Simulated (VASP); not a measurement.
Wanted: the native input for a VASP 6.6.1 run.

```
Task                   : single point
Functional             : PBEsol
Potentials or basis    : VASP PAW PBE potentials, release 64 (Gd, Zn)
Cutoff                 : 520 eV
k mesh                 : 9 × 9 × 9
Occupations            : fermi-dirac, width 0.1 eV
Spin                   : collinear spin, typed start
Starting moments       : [9.1, 0.0] μB
Dipole correction      : no
Further INCAR settings : ALGO = Normal; EDIFF = 1e-06; NBANDS = 26
```

The structure of GdZn lies in POSCAR:

```
GdZn
1.0
    3.6180000000      0.0000000000      0.0000000000
    0.0000000000      3.6180000000      0.0000000000
    0.0000000000      0.0000000000      3.6180000000
Gd Zn
1 1
Direct
    0.0000000000      0.0000000000      0.0000000000
    0.5000000000      0.5000000000      0.5000000000
```

These files were run (other wordings do the same):

INCAR

```
SYSTEM = GdZn
  PREC = Accurate
  ENCUT = 520
  EDIFF = 1E-6
  ISMEAR = -1
  SIGMA = 0.1
  LREAL = .FALSE.
  LASPH = .TRUE.
  NELM = 150
  ALGO = Normal
  ISIF = 2
  LWAVE = .FALSE.
  LCHARG = .FALSE.
  ISPIN = 2
  MAGMOM = 9.1 0
  LORBIT = 11
  LMAXMIX = 6
  GGA = PS
  NBANDS = 26
```

KPOINTS

```
regular mesh
0
G
  9 9 9
  0 0 0
```

Potentials or basis: VASP PAW PBE potentials, release 64 (Gd, Zn).

Command:

```bash
$ cat potpaw_PBE.64/Gd/POTCAR potpaw_PBE.64/Zn/POTCAR > POTCAR
$ mpirun -np 1 vasp_std > vasp.out
```

Results of the run:

| Property | Result |
| --- | --- |
| Pressure | -3.5 GPa |
| Band gap on the k mesh | none (metal or under the smearing width) |
| Net moment | 7.41 μB per cell |
| Site moments | Gd +6.90; Zn +0.01 μB |
| Valence electrons inside the program's atomic spheres | Gd 15.18; Zn 10.76 |

Caveat: the PAW data sets were made with another functional, which shifts forces and pressure a little; spin-orbit coupling is left out, which moves the levels of the heavy elements; without U or exact exchange the f levels are misplaced, which can shift volumes.

Run time: 62 s on 1 thread of Intel(R) Xeon(R) 6975P-C (Granite Rapids), on a shared host, peak memory 0.23 GiB.
